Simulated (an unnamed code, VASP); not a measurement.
**Zn11Ge23O57 (glassy 68GeO2-32ZnO (mol %)) in two plane-wave programs**

One calculation is typed for both programs; each brings its own data sets. How far apart do they land? Of the first pair: The structure shown is the start of the unnamed-code relaxation below; VASP solves that cell, so the two are compared at the walk's first step.

Program: the unnamed code. Level of theory: plane waves, with VASP 6.6.1 beside it; PBE. Results are calculated unless marked as measured.

## Step 1: The starting structure

The cell holds 91 atoms: 23 Ge, 11 Zn and 57 O. Its edges and angles: a = 10.812 Å, b = 10.602 Å, c = 10.737 Å, α = 88.1°, β = 87.1°, γ = 90.8°. As first built, before any earlier steps moved the atoms or strained the cell (in the runner's words): 91 atoms (23 Ge, 11 Zn, 57 O) placed at random at 4 g/cm^3, melted at 4000 K for 10 ps at fixed volume with the Morse and Coulomb pair potential with partial charges (Pedone, Malavasi, Menziani, Cormack and Segre, J. Phys. Chem. B 110, 11780 (2006)). Quenched from 4000 K to 300 K at 50 K/ps and fixed volume, held 10 ps at zero pressure, then minimised at fixed cell.

## Step 2: unnamed code: relaxation, PBE

The unnamed code runs on its PAW soft_1 files.

The two programs are compared at the cell with which this relaxation starts, whose forces are those of its first step.

File input.yaml:

```yaml
crystal:
  lattice:
    - [10.80863, -0.07909, 0.27299]
    - [-0.07909, 10.60012, 0.17556]
    - [0.27299, 0.17556, 10.73232]
  atoms:
    - { symbol: Ge, position: [0.59037, 0.00278, 0.08879] }
    - { symbol: Ge, position: [0.56757, 0.54458, 0.2989] }
    - { symbol: Ge, position: [0.03322, 0.6749, 0.81599] }
    - { symbol: Ge, position: [0.34011, 0.95685, 0.46001] }
    - { symbol: Ge, position: [0.53088, 0.71018, 0.7662] }
    - { symbol: Ge, position: [0.39476, 0.39735, 0.10816] }
    - { symbol: Ge, position: [0.94358, 0.26892, 0.0421] }
    - { symbol: Ge, position: [0.87726, 0.86591, 0.40447] }
    - { symbol: Ge, position: [0.04281, 0.58658, 0.30856] }
    - { symbol: Ge, position: [0.81593, 0.06143, 0.89051] }
    - { symbol: Ge, position: [0.42556, 0.50179, 0.57599] }
    - { symbol: Ge, position: [0.12087, 0.49012, 0.04088] }
    - { symbol: Ge, position: [0.81571, 0.39617, 0.26042] }
    - { symbol: Ge, position: [0.5305, 0.22927, 0.64778] }
    - { symbol: Ge, position: [0.76176, 0.38759, 0.7291] }
    - { symbol: Ge, position: [0.72628, 0.7587, 0.15237] }
    - { symbol: Ge, position: [0.97846, 0.15874, 0.34005] }
    - { symbol: Ge, position: [0.26834, 0.18299, 0.28198] }
    - { symbol: Ge, position: [0.01321, 0.2098, 0.64283] }
    - { symbol: Ge, position: [0.75956, 0.60734, 0.90913] }
    - { symbol: Ge, position: [0.17014, 0.81517, 0.26011] }
    - { symbol: Ge, position: [0.28806, 0.97207, 0.06548] }
    - { symbol: Ge, position: [0.12848, 0.48584, 0.59108] }
    - { symbol: Zn, position: [0.62515, 0.80324, 0.48798] }
    - { symbol: Zn, position: [0.50435, 0.18286, 0.91237] }
    - { symbol: Zn, position: [0.83998, 0.57114, 0.49559] }
    - { symbol: Zn, position: [0.81415, 0.83508, 0.68329] }
    - { symbol: Zn, position: [0.07609, 0.97, 0.8744] }
    - { symbol: Zn, position: [0.60137, 0.05531, 0.38829] }
    - { symbol: Zn, position: [0.36005, 0.96249, 0.76791] }
[... 55 atom lines left out ...]
    - { symbol: O, position: [0.01468, 0.7531, 0.32092] }
    - { symbol: O, position: [0.65606, 0.41172, 0.29469] }
    - { symbol: O, position: [0.33375, 0.83698, 0.16169] }
    - { symbol: O, position: [0.83474, 0.373, 0.10251] }
    - { symbol: O, position: [0.87335, 0.53944, 0.31321] }
    - { symbol: O, position: [0.09717, 0.81699, 0.77268] }
kpoints:
  mp_grid: { grid: [1, 1, 1] }
hamiltonian:
  xc: pbe
  pseudopotentials: { kind: paw, paw: { folder: soft_1 } }
scf:
  occupations: { method: gaussian, width: 0.05 }
output:
  forces: true
  eigenvalues: true
  stress: true
relax:
  f_tol: 0.05
  max_steps: 70
```

On the command line:

```
$ dft run input.yaml --threads 4 --pin off --max-ram 8192MiB --backend cpu --events-out ev --progress --plain --runs-dir out
```

Numbers of over 12 decimals in the logs are rounded to 6 here.

Log:

```text
Warning: output.stress: scf.convergence.dr2_threshold = 1e-7 eV (the SCF's general default) is looser than the 9.1e-9 eV advised for a printed stress (1e-10 eV for each atom of the cell: 91). What an SCF threshold leaves in a stress goes as its square root, and in the free energy as the threshold itself, and one threshold admits the most on a small cell: [figures from the program's tests cut] Every solve of this run  [...]
Engine: dft, aarch64-unknown-linux-gnu
Pseudopotentials: kind: paw
Pseudopotential: Ge, paw, valence charge 14, recommended cutoff 420 eV (normal), soft_1/Ge.paw
Pseudopotential: Zn, paw, valence charge 12, recommended cutoff 420 eV (normal), soft_1/Zn.paw
Pseudopotential: O, paw, valence charge 6, recommended cutoff 420 eV (normal), soft_1/O.paw
Functional definition: PBE
  parameter kappa = 0.804
  parameter beta = 0.066725
  exchange = pbe_x(kappa = kappa, mu = beta*pi^2/3)
  correlation = pbe_c(beta = beta)
Crystal: 91 atoms, lattice volume = 1228.434 Å³
Basis set: ecut = 420 eV, 23989 PW (Γ), exchange–correlation on 150×144×144 points (8 copies of the dense FFT grid, shifted against one another)
Bands: 489, of which v1, the nominal top of the filled ones, is band 398 counted from 1 (397 counted from 0)
Symmetry: 1 space group operations
Space group: P1 (ITA 1), of the structure as read, at distance tolerance 1.1e-4 Å
k-points: 1
Non-local potential: Ge, projectors of the file, l = 0: 2, l = 1: 2, l = 2: 3, l = 3: 1
Non-local potential: Zn, projectors of the file, l = 0: 2, l = 1: 2, l = 2: 3, l = 3: 1
Non-local potential: O, projectors of the file, l = 0: 2, l = 1: 2, l = 2: 1
PAW form: soft (Blöchl's): semilocal exchange-correlation on the pseudo side does not see the compensation charge
PAW one-centre angular grid: Ge, 590 points (default); XC on 64 Gauss nodes
PAW one-centre angular grid: Zn, 590 points (default); XC on 64 Gauss nodes
PAW one-centre angular grid: O, 110 points (default); XC on 64 Gauss nodes
Initial density: superposition of atomic densities (chi_scale 0.1, normalization cell, long waves 1 % of neutral atoms (reshape's long-wave potential 1.01 eV rms, cloud 1.88 Å wide))
Initial wavefunctions: pseudopotential atomic-orbital guess
Functional: x = pbe(κ = 0.804, μ = 0.219515), c = pbe(β = 0.066725)
SCF iter   1: F=—  HF=-167661.073248 eV  |F-HF|=—  |Δ(HF+E_count)|=         —  Δρ=1.06e-1  dr2=1.04e2  ethr=3.10e-3  ⟨swp⟩=6.0  Hψ=2074  notcnv=0
preconditioner: auto → Resta (q_TF=auto, 2.538 Å⁻¹)  ε∞=3.2  [insulator: Δε(μ)=2.145 eV  Ē_g=20.195 eV  σ=0.050 eV  W_gap=1.00  n_scr=342 (ndim 8)  ℏωp=29.9 eV  f_vac=0.128  D(μ)=0.00/eV (n_scr^D=0)  ε∞_Penn≈3.2]
SCF iter   2: F=—  HF=-167633.825761 eV  |F-HF|=—  |Δ(HF+E_count)|=    2.72e1  Δρ=4.02e-2  dr2=1.35e1  ethr=3.10e-3  ⟨swp⟩=3.0  Hψ=842  notcnv=0  defer=84
SCF iter   3: F=—  HF=-167630.130986 eV  |F-HF|=—  |Δ(HF+E_count)|=    3.69e0  Δρ=1.77e-2  dr2=3.52e0  ethr=1.70e-3  ⟨swp⟩=2.0  Hψ=773  notcnv=0  defer=84
SCF iter   4: F=—  HF=-167629.654313 eV  |F-HF|=—  |Δ(HF+E_count)|=   4.77e-1  Δρ=8.26e-3  dr2=5.18e-1  ethr=4.43e-4  ⟨swp⟩=3.0  Hψ=779  notcnv=0  defer=84
SCF iter   5: F=—  HF=-167629.693915 eV  |F-HF|=—  |Δ(HF+E_count)|=   3.96e-2  Δρ=2.75e-3  dr2=7.39e-2  ethr=6.51e-5  ⟨swp⟩=2.0  Hψ=634  notcnv=0  defer=84
SCF iter   6: F=—  HF=-167629.723257 eV  |F-HF|=—  |Δ(HF+E_count)|=   2.93e-2  Δρ=8.84e-4  dr2=1.14e-2  ethr=9.28e-6  ⟨swp⟩=2.0  Hψ=808  notcnv=0  defer=84
SCF iter   7: F=—  HF=-167629.724114 eV  |F-HF|=—  |Δ(HF+E_count)|=   8.56e-4  Δρ=4.90e-4  dr2=2.55e-3  ethr=1.44e-6  ⟨swp⟩=2.0  Hψ=803  notcnv=0  defer=84
SCF iter   8: F=—  HF=-167629.726945 eV  |F-HF|=—  |Δ(HF+E_count)|=   2.83e-3  Δρ=2.92e-4  dr2=7.67e-4  ethr=3.20e-7  ⟨swp⟩=2.0  Hψ=652  notcnv=0  defer=84
SCF iter   9: F=—  HF=-167629.726905 eV  |F-HF|=—  |Δ(HF+E_count)|=   4.01e-5  Δρ=1.06e-4  dr2=1.05e-4  ethr=9.63e-8  ⟨swp⟩=2.0  Hψ=795  notcnv=0  defer=84
[...]
--- Relaxed structure (16 steps of the walk, 15 accepted, 0 SCFs on fresh bases) ---
  F+E_penalty+E_count = -167631.65117548 eV   max|allowed force component| = 4.128e-2 eV/Å
  atoms:
    - { symbol: Ge, position: [0.590550, 0.00937704, 0.093705] }
    - { symbol: Ge, position: [0.553525, 0.546306, 0.295980] }
    - { symbol: Ge, position: [0.028871, 0.677063, 0.816722] }
    - { symbol: Ge, position: [0.346458, 0.952450, 0.454854] }
    - { symbol: Ge, position: [0.522569, 0.701125, 0.773025] }
    - { symbol: Ge, position: [0.394906, 0.416131, 0.102079] }
    - { symbol: Ge, position: [0.934996, 0.270631, 0.036191] }
    - { symbol: Ge, position: [0.890951, 0.863785, 0.407746] }
    - { symbol: Ge, position: [0.036073, 0.577679, 0.303601] }
    - { symbol: Ge, position: [0.815302, 0.050984, 0.884984] }
    - { symbol: Ge, position: [0.415021, 0.502940, 0.576714] }
    - { symbol: Ge, position: [0.118348, 0.487941, 0.036764] }
    - { symbol: Ge, position: [0.799019, 0.388498, 0.260719] }
    - { symbol: Ge, position: [0.526485, 0.226909, 0.646582] }
    - { symbol: Ge, position: [0.759903, 0.385883, 0.731658] }
    - { symbol: Ge, position: [0.728920, 0.757506, 0.160620] }
    - { symbol: Ge, position: [0.982907, 0.164031, 0.340220] }
    - { symbol: Ge, position: [0.272756, 0.200944, 0.288056] }
    - { symbol: Ge, position: [0.021648, 0.209766, 0.648681] }
    - { symbol: Ge, position: [0.762072, 0.605586, 0.912740] }
    - { symbol: Ge, position: [0.184186, 0.796187, 0.252908] }
    - { symbol: Ge, position: [0.283588, 0.981177, 0.075211] }
    - { symbol: Ge, position: [0.122405, 0.485203, 0.590037] }
    - { symbol: Zn, position: [0.615033, 0.776753, 0.475697] }
    - { symbol: Zn, position: [0.501076, 0.194354, 0.914223] }
    - { symbol: Zn, position: [0.834102, 0.557737, 0.496412] }
    - { symbol: Zn, position: [0.803831, 0.828555, 0.660775] }
    - { symbol: Zn, position: [0.075421, 0.965130, 0.881667] }
    - { symbol: Zn, position: [0.616022, 0.051101, 0.388707] }
    - { symbol: Zn, position: [0.358990, 0.958952, 0.780075] }
    - { symbol: Zn, position: [0.108755, 0.925067, 0.615512] }
    - { symbol: Zn, position: [0.790368, 0.105594, 0.574122] }
    - { symbol: Zn, position: [0.448445, 0.738713, 0.043645] }
    - { symbol: Zn, position: [0.960960, 0.969148, 0.141817] }
    - { symbol: O, position: [0.963814, 0.851937, 0.558980] }
    - { symbol: O, position: [0.861548, 0.709433, 0.813775] }
    - { symbol: O, position: [0.444790, 0.126570, 0.757293] }
    - { symbol: O, position: [0.627562, 0.093687, 0.218390] }
    - { symbol: O, position: [0.972951, 0.159828, 0.154820] }
    - { symbol: O, position: [0.359150, 0.114041, 0.396974] }
    - { symbol: O, position: [0.603193, 0.635188, 0.902499] }
    - { symbol: O, position: [0.759869, 0.965288, 0.460316] }
    - { symbol: O, position: [0.497247, 0.901465, 0.423424] }
    - { symbol: O, position: [0.623759, 0.290658, 0.763635] }
    - { symbol: O, position: [0.467088, 0.562202, 0.157794] }
    - { symbol: O, position: [0.972789, 0.131438, 0.514748] }
    - { symbol: O, position: [0.043758, 0.545316, 0.721865] }
    - { symbol: O, position: [0.141400, 0.324438, 0.627907] }
    - { symbol: O, position: [0.849024, 0.264407, 0.358551] }
    - { symbol: O, position: [0.065530, 0.352053, 0.963554] }
    - { symbol: O, position: [0.889300, 0.200394, 0.898123] }
    - { symbol: O, position: [0.021697, 0.515510, 0.467011] }
    - { symbol: O, position: [0.351221, 0.347798, 0.252560] }
    - { symbol: O, position: [0.987697, 0.995343, 0.326350] }
    - { symbol: O, position: [0.617631, 0.785064, 0.663504] }
    - { symbol: O, position: [0.789288, 0.730253, 0.472997] }
    - { symbol: O, position: [0.820760, 0.867459, 0.227501] }
    - { symbol: O, position: [0.220093, 0.872978, 0.392222] }
[...]
- { symbol: O, position: [0.245492, 0.124516, 0.150122] }
    - { symbol: O, position: [0.073576, 0.078980, 0.730674] }
    - { symbol: O, position: [0.012487, 0.749094, 0.318060] }
    - { symbol: O, position: [0.636507, 0.405747, 0.299027] }
    - { symbol: O, position: [0.342876, 0.838485, 0.158252] }
    - { symbol: O, position: [0.811469, 0.360675, 0.100628] }
    - { symbol: O, position: [0.858965, 0.536796, 0.309770] }
    - { symbol: O, position: [0.110422, 0.813959, 0.777717] }
```

Run time: 4.9 min. Hardware: 4 threads of Arm Neoverse V2, shared host; peak memory 1.9 GiB.

## Step 3: VASP: single point, PBE, start cell, pair 1

The same cell, functional, mesh and smearing now go to VASP, with its own data sets.

Lines of VASP's logs that name or quote its potential files are left out.

File INCAR:

```
SYSTEM = Zn11Ge23O57
PREC = Accurate
ENCUT = 520
EDIFF = 1E-06
NELM = 120
ISMEAR = 0
SIGMA = 0.05
LREAL = Auto
ALGO = Normal
GGA = PE
NBANDS = 464
LORBIT = 11
LWAVE = .FALSE.
LCHARG = .FALSE.
ISIF = 2
LASPH = .TRUE.
GGA_COMPAT = .FALSE.
EFERMI = MIDGAP
NCORE = 2
```

File POSCAR:

```
Zn11Ge23O57
1.0
   10.8086300000     -0.0790900000      0.2729900000
   -0.0790900000     10.6001200000      0.1755600000
    0.2729900000      0.1755600000     10.7323200000
Ge Zn O
23 11 57
Direct
    0.5903690614      0.0027833578      0.0887922186
    0.5675719412      0.5445801566      0.2988964216
    0.0332161270      0.6748953932      0.8159883133
    0.3401078014      0.9568514185      0.4600094981
    0.5308816428      0.7101781381      0.7661992697
    0.3947586722      0.3973477098      0.1081570868
    0.9435771581      0.2689155320      0.0420973341
    0.8772590824      0.8659122475      0.4044696290
    0.0428139017      0.5865797639      0.3085569839
    0.8159274071      0.0614326220      0.8905134087
    0.4255623986      0.5017902211      0.5759920902
    0.1208666425      0.4901154023      0.0408821164
    0.8157132323      0.3961743976      0.2604158344
    0.5305015236      0.2292740437      0.6477841732
    0.7617633974      0.3875944455      0.7290967963
    0.7262817939      0.7586982355      0.1523654970
    0.9784611730      0.1587422960      0.3400495966
    0.2683406185      0.1829902226      0.2819818950
    0.0132122860      0.2097985367      0.6428303430
    0.7595643316      0.6073390013      0.9091344740
    0.1701386162      0.8151692644      0.2601061786
    0.2880575080      0.9720727271      0.0654756933
    0.1284776213      0.4858427771      0.5910774498
    0.6251500626      0.8032431629      0.4879767762
    0.5043465374      0.1828577030      0.9123671248
    0.8399843775      0.5711377507      0.4955893713
    0.8141472355      0.8350785923      0.6832855849
    0.0760887285      0.9699992337      0.8743995215
    0.6013690886      0.0553101841      0.3882871547
    0.3600541205      0.9624855892      0.7679080437
[... 55 atom lines left out ...]
    0.0146785900      0.7530972121      0.3209165535
    0.6560604762      0.4117172093      0.2946912669
    0.3337477656      0.8369819537      0.1616938039
    0.8347419577      0.3729980014      0.1025072178
    0.8733540279      0.5394359935      0.3132109088
    0.0971707161      0.8169939253      0.7726793380
```

File KPOINTS:

```
Automatic mesh
0
Gamma
1 1 1
0 0 0
```

The projector-augmented-wave data sets are Ge_d, Zn and O (PBE family, release 64).

On the command line:

```
$ mpirun -np 8 vasp_gam
```

Log:

```text
[banner, memory and clock lines left out]
running    8 mpi-ranks, on    1 nodes
[...]
LDA part: xc-table for (Slater+PW92), standard interpolation
 POSCAR, INCAR and KPOINTS ok, starting setup
[...]
entering main loop
       N       E                     dE             d eps       ncg     rms          rms(c)
DAV:   1     0.253914761895E+05    0.25391E+05   -0.26847E+05  1080   0.450E+03
DAV:   2     0.575157065915E+04   -0.19640E+05   -0.18566E+05   928   0.120E+03
DAV:   3     0.261313851800E+03   -0.54903E+04   -0.51671E+04   984   0.408E+02
DAV:   4    -0.571945805984E+03   -0.83326E+03   -0.81689E+03  1032   0.179E+02
[...]
DAV:  19    -0.532475114478E+03   -0.79036E-06   -0.66708E-05  1424   0.386E-02    0.994E-03
DAV:  20    -0.532475114732E+03   -0.25437E-06   -0.28786E-05  1088   0.169E-02    0.777E-03
DAV:  21    -0.532475114416E+03    0.31567E-06   -0.79557E-06  1096   0.144E-02
   1 F= -.53247511E+03 E0= -.53247511E+03  d E =-.476549-173
```

OUTCAR, selected parts (step 3):

```text
  Total       69.1523021     72.3947400     73.1348221     -0.9408990      0.4574681     -1.1656064
  in kB       90.1914648     94.4203945     95.3856420     -1.2271617      0.5966499     -1.5202349
  external PRESSURE =      93.3325005 kB  Pullay stress =       0.0000000 kB

  FREE ENERGIE OF THE ION-ELECTRON SYSTEM (eV)
  ---------------------------------------------------
  free  energy   TOTEN  =      -532.4751144164 eV

  energy  without entropy=     -532.4751144164  energy(sigma->0) =     -532.47511442

[... 3 further parts left out ...]
[key lines of the parts left out:]
E-fermi :   2.5552
```

The run ends at a pressure of 9.33 GPa, with forces up to 0.84 eV/Å.

(Part 1 of 2 ends here.)

[Lines on the potential files, build, host, timing and source positions are cut from VASP's logs without a mark.]

[Logs are printed without paths, hosts, clocks, repeated set-up lines and the standing remarks that a program may print on its own settings, such as how far it seeks lower states.]

[Hosts, paths, dates, database ids (printed as entryN), source tags and the programs' standing remarks are cut or masked in the printed files.]

[VASP runs that did not converge can be left out without a line of their own.]
